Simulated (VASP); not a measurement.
# TcIr (P-6m2) in VASP: notebook, part 2 of 2

VASP 6.6.1. Earlier steps stand in the parts before.

### Step 4. Single point, PBEsol

This run uses another cell than the first one, of 14.02 Å³/atom.

Contents of INCAR:

```
ALGO     = Normal         # electronic algorithm
EDIFF    = 1E-6           # SCF threshold, eV
ENCUT    = 500            # plane-wave cutoff, eV
GGA      = PS             # functional
GGA_COMPAT= F            
ISIF     = 2              # what is computed and relaxed
ISMEAR   = -1             # smearing method
LASPH    = T              # aspherical terms in the spheres
LCHARG   = T              # write CHGCAR
LELF     = T              # ELF
LREAL    = F              # projectors in reciprocal space
LVHAR    = T            
LWAVE    = F              # write WAVECAR
NBANDS   = 18             # bands
NELM     = 120            # most SCF steps
PREC     = Accurate       # precision mode
SIGMA    = 0.05           # smearing width, eV
```

Contents of KPOINTS:

```
k-points
0
Gamma
  14 14 8
```

Contents of POSCAR:

```
TcIr
1.0
    2.7399060000      0.0000000000      0.0000000000
   -1.3699530000      2.3728280000      0.0000000000
    0.0000000000      0.0000000000      4.3119063900
Tc Ir
1 1
Direct
    0.3333333333      0.6666666667      0.0000000000
    0.6666666667      0.3333333333      0.5000000000
```

Potentials or basis: VASP PAW PBE potentials, release 64 (Tc_pv, Ir).

Launch:

```console
$ cat potpaw_PBE.64/Tc_pv/POTCAR potpaw_PBE.64/Ir/POTCAR > POTCAR
$ mpirun -np 1 vasp_std > vasp.out
```

OUTCAR:

```text
EDIFF = 1E-6
   ENCUT = 500
   GGA = PS
   ISIF = 2
   ISMEAR = -1
   LASPH = T
   LREAL = F
   NELM = 120
   PREC = Accurate

 ion  position               nearest neighbor table
   1  0.333  0.667  0.000-   2 2.67   2 2.67   2 2.67   2 2.67   2 2.67   2 2.67
   2  0.667  0.333  0.500-   1 2.67   1 2.67   1 2.67   1 2.67   1 2.67   1 2.67

  LATTYP: Found a hexagonal cell.
 ALAT       =     2.7399060000
 C/A-ratio  =     1.5737424532

  Lattice vectors:

 A1 = (   2.7399060000,   0.0000000000,   0.0000000000)
 A2 = (  -1.3699530000,   2.3728280000,   0.0000000000)
 A3 = (   0.0000000000,   0.0000000000,   4.3119063900)

Analysis of symmetry for initial positions (statically):
=====================================================================
 Subroutine PRICEL returns:
 Original cell was already a primitive cell.

 Routine SETGRP: Setting up the symmetry group for a
 hexagonal supercell.

 Subroutine GETGRP returns: Found 12 space group operations
 (whereof 12 operations were pure point group operations)
 out of a pool of 24 trial point group operations.

The static configuration has the point symmetry D_3h.

Analysis of symmetry for dynamics (positions and initial velocities):
=====================================================================
 Subroutine PRICEL returns:
 Original cell was already a primitive cell.

 Routine SETGRP: Setting up the symmetry group for a
 hexagonal supercell.

 Subroutine GETGRP returns: Found 12 space group operations
 (whereof 12 operations were pure point group operations)
 out of a pool of 24 trial point group operations.

The dynamic configuration has the point symmetry D_3h.

 Subroutine INISYM returns: Found 12 space group operations
 (whereof 12 operations are pure point group operations),
 and found     1 'primitive' translations

[... 108 lines left out ...]
   EFERMI =   0.00;   METHOD = LEGACY
   ISMEAR =    -1;   SIGMA  =   0.05  broadening in eV -4-tet -1-fermi 0-gaus
   EFERMI_NEDOS =   21; number of points for ismear=-14 and -15
   IALGO  =     38    algorithm
   IMIX   =      4    mixing-type and parameters
     AMIX     =   0.40;   BMIX     =  1.00
     AMIX_MAG =   1.60;   BMIX_MAG =  1.00
  volume/ion in A,a.u.               =      14.02        94.59
  Fermi-wavevector in a.u.,A,eV,Ry     =   1.510052  2.853585 31.024791  2.280258
  Thomas-Fermi vector in A             =   2.620293
   LORBIT       =      0    0 simple, 1 ext, 2 COOP (PROOUT), +10 PAW based schemes
   GGA     = PS    functional components
   LHFCALC =     F    Hartree Fock is set to
   AEXX    =    0.0000 exact exchange contribution
   IVDW    =     0    specifies the selected vdW correction
   LEPSILON=     F    determine dielectric tensor
   LRPA    =     F    only Hartree local field effects (RPA)
 non-spin polarized calculation
  energy-cutoff  :      500.00
  volume of cell :       28.03
 maximum number of plane-waves:       728
 NGX is ok and might be reduce to    20
   NGX =  9   NGY =  9   NGZ = 15

 number of electron      22.0000002 magnetization

 Free energy of the ion-electron system (eV)
  ---------------------------------------------------
  ext. energy  EPLUGINS =         0.00000000
  ---------------------------------------------------
  free energy    TOTEN  =       -21.55240345 eV

  energy without entropy =      -21.54329049  energy(sigma->0) =      -21.54784697

 E-fermi :  11.7780     XC(G=0): -14.1160

 val. band max:       11.7717893433   @ k =   0.1429   0.0000   0.3750
 cond. band min:      11.7849014531   @ k =   0.5000   0.0000   0.3750
 fundamental gap:      0.0131121097
 Fermi energy:        11.7780264921

 k-point     1 :       0.0000    0.0000    0.0000
  band No.  band energies     occupation
      1     -27.4980      2.00000
      2     -26.8477      2.00000
      3     -26.8477      2.00000
      4       1.8592      2.00000
      5       4.9111      2.00000
      6       8.2912      2.00000
[... 481 lines left out ...]
      5       6.3982      2.00000
      6       6.8730      2.00000
[... 10 lines left out ...]
     17      24.9220      0.00000
     18      26.4360      0.00000

 [... further k-points ...]

------------------------ aborting loop because EDIFF is reached ----------------------------------------

  FORCE on cell =-STRESS in cart. coord.  units (eV):
  Direction    XX          YY          ZZ          XY          YZ          ZX
  --------------------------------------------------------------------------------------
  -------------------------------------------------------------------------------------
  Total       -0.6737837     -0.6737836      0.1072669      0.0000000      0.0000000     -0.0000000
  in kB      -38.5087861    -38.5087796      6.1306291      0.0000000      0.0000000     -0.0000000
  external PRESSURE =     -23.6289789 kB  Pullay stress =       0.0000000 kB

 VOLUME and BASIS-vectors are now :
 -----------------------------------------------------------------------------
  energy-cutoff  :      500.00
  volume of cell :       28.03
      direct lattice vectors                 reciprocal lattice vectors
     2.739906000  0.000000000  0.000000000     0.364976025  0.210719024  0.000000000
    -1.369953000  2.372828000  0.000000000     0.000000000  0.421438048  0.000000000
     0.000000000  0.000000000  4.311906390     0.000000000  0.000000000  0.231915981

 POSITION                                       TOTAL-FORCE (eV/Angst)
 -----------------------------------------------------------------------------------
     -0.00000      1.58189      0.00000        -0.000000      0.000000      0.000000
      1.36995      0.79094      2.15595         0.000000     -0.000000      0.000000
 -----------------------------------------------------------------------------------
    total drift:                                0.000000     -0.000001     -0.000000

  FREE ENERGIE OF THE ION-ELECTRON SYSTEM (eV)
  ---------------------------------------------------
  free  energy   TOTEN  =       -21.5524034548 eV

  energy  without entropy=      -21.5432904900  energy(sigma->0) =      -21.54784697
```

OSZICAR:

```text
N       E                     dE             d eps       ncg     rms          rms(c)
DAV:   1     0.215034755733E+03    0.21503E+03   -0.12246E+04  4320   0.123E+03
DAV:   2    -0.174327896032E+02   -0.23247E+03   -0.22438E+03  4356   0.359E+02
DAV:   3    -0.231666071646E+02   -0.57338E+01   -0.56798E+01  5194   0.683E+01
DAV:   4    -0.232224712646E+02   -0.55864E-01   -0.55846E-01  4960   0.654E+00
DAV:   5    -0.232235267512E+02   -0.10555E-02   -0.10555E-02  5072   0.946E-01    0.235E+01
DAV:   6    -0.219996532731E+02    0.12239E+01   -0.52815E+00  5508   0.221E+01    0.985E+00
DAV:   7    -0.223297888364E+02   -0.33014E+00   -0.91833E+00  5684   0.217E+01    0.651E+00
DAV:   8    -0.215597306518E+02    0.77006E+00   -0.37503E+00  5416   0.151E+01    0.640E-01
DAV:   9    -0.215542795598E+02    0.54511E-02   -0.44121E-02  4670   0.155E+00    0.251E-01
DAV:  10    -0.215524567606E+02    0.18228E-02   -0.15104E-03  4822   0.418E-01    0.799E-02
DAV:  11    -0.215523996950E+02    0.57066E-04   -0.30458E-04  6446   0.135E-01    0.232E-02
DAV:  12    -0.215524042528E+02   -0.45578E-05   -0.10825E-05  4802   0.268E-02    0.945E-03
DAV:  13    -0.215524034548E+02    0.79800E-06   -0.37268E-06  2810   0.191E-02
   1 F= -.21552403E+02 E0= -.21547847E+02  d E =-.911296E-02
```

Run time: 40 s. Hardware: 1 thread of Intel Xeon 8481C, shared host; peak memory 0.19 GiB.

What came out:

- Free energy: -21.5524 eV
- Pressure: -2.4 GPa
- Band gap on the k mesh: zero (bands 11 and 12 overlap by 2.74 eV)

Levels at points of the mesh, in eV from the Fermi level:
```csv
k point,band 7,band 8,band 9,band 10,band 11,band 12,band 13,band 14,band 15,band 16
"(0.00, 0.00, 0.00)",-3.49,-2.56,-1.85,-1.85,-1.56,-1.56,0.57,1.54,1.54,9.58
"(0.50, 0.00, 0.00)",-3.53,-2.49,-2.30,-1.70,0.89,2.33,2.78,3.89,5.64,9.70
"(0.00, 0.00, 0.50)",-3.76,-3.76,-2.71,-2.71,-2.68,0.27,0.27,1.22,1.22,13.68
"(0.50, 0.00, 0.50)",-4.44,-2.02,-0.53,-0.43,0.63,1.03,2.61,2.78,3.66,8.10
```

Caveat: the PAW data sets were made with another functional, which shifts forces and pressure a little; spin-orbit coupling is left out, which moves the levels of the heavy elements.

### Step 5. Overview

| cell | gap on the mesh (eV) | pressure (GPa) |
| --- | --- | --- |
| a = 2.740, b = 2.740, c = 4.341 Å, angles 90.0, 90.0, 120.0°, 2 atoms | none | -4.9 |
| a = 2.740, b = 2.740, c = 4.326 Å, angles 90.0, 90.0, 120.0°, 2 atoms | none | -3.6 |
| a = 2.740, b = 2.740, c = 4.312 Å, angles 90.0, 90.0, 120.0°, 2 atoms | none | -2.4 |

Alike in all rows: task single point; level PBEsol; potentials or basis VASP PAW PBE potentials, release 64 (Tc_pv, Ir); no spin polarisation; k mesh 14 × 14 × 8; cutoff (eV) 500; smearing fermi-dirac 0.05 eV.

Caveats: the PAW data sets were made with another functional, which shifts forces and pressure a little; spin-orbit coupling is left out, which moves the levels of the heavy elements; the cell stands under tension (at least some runs).

Absolute energies hang on the potentials; compare differences alone.
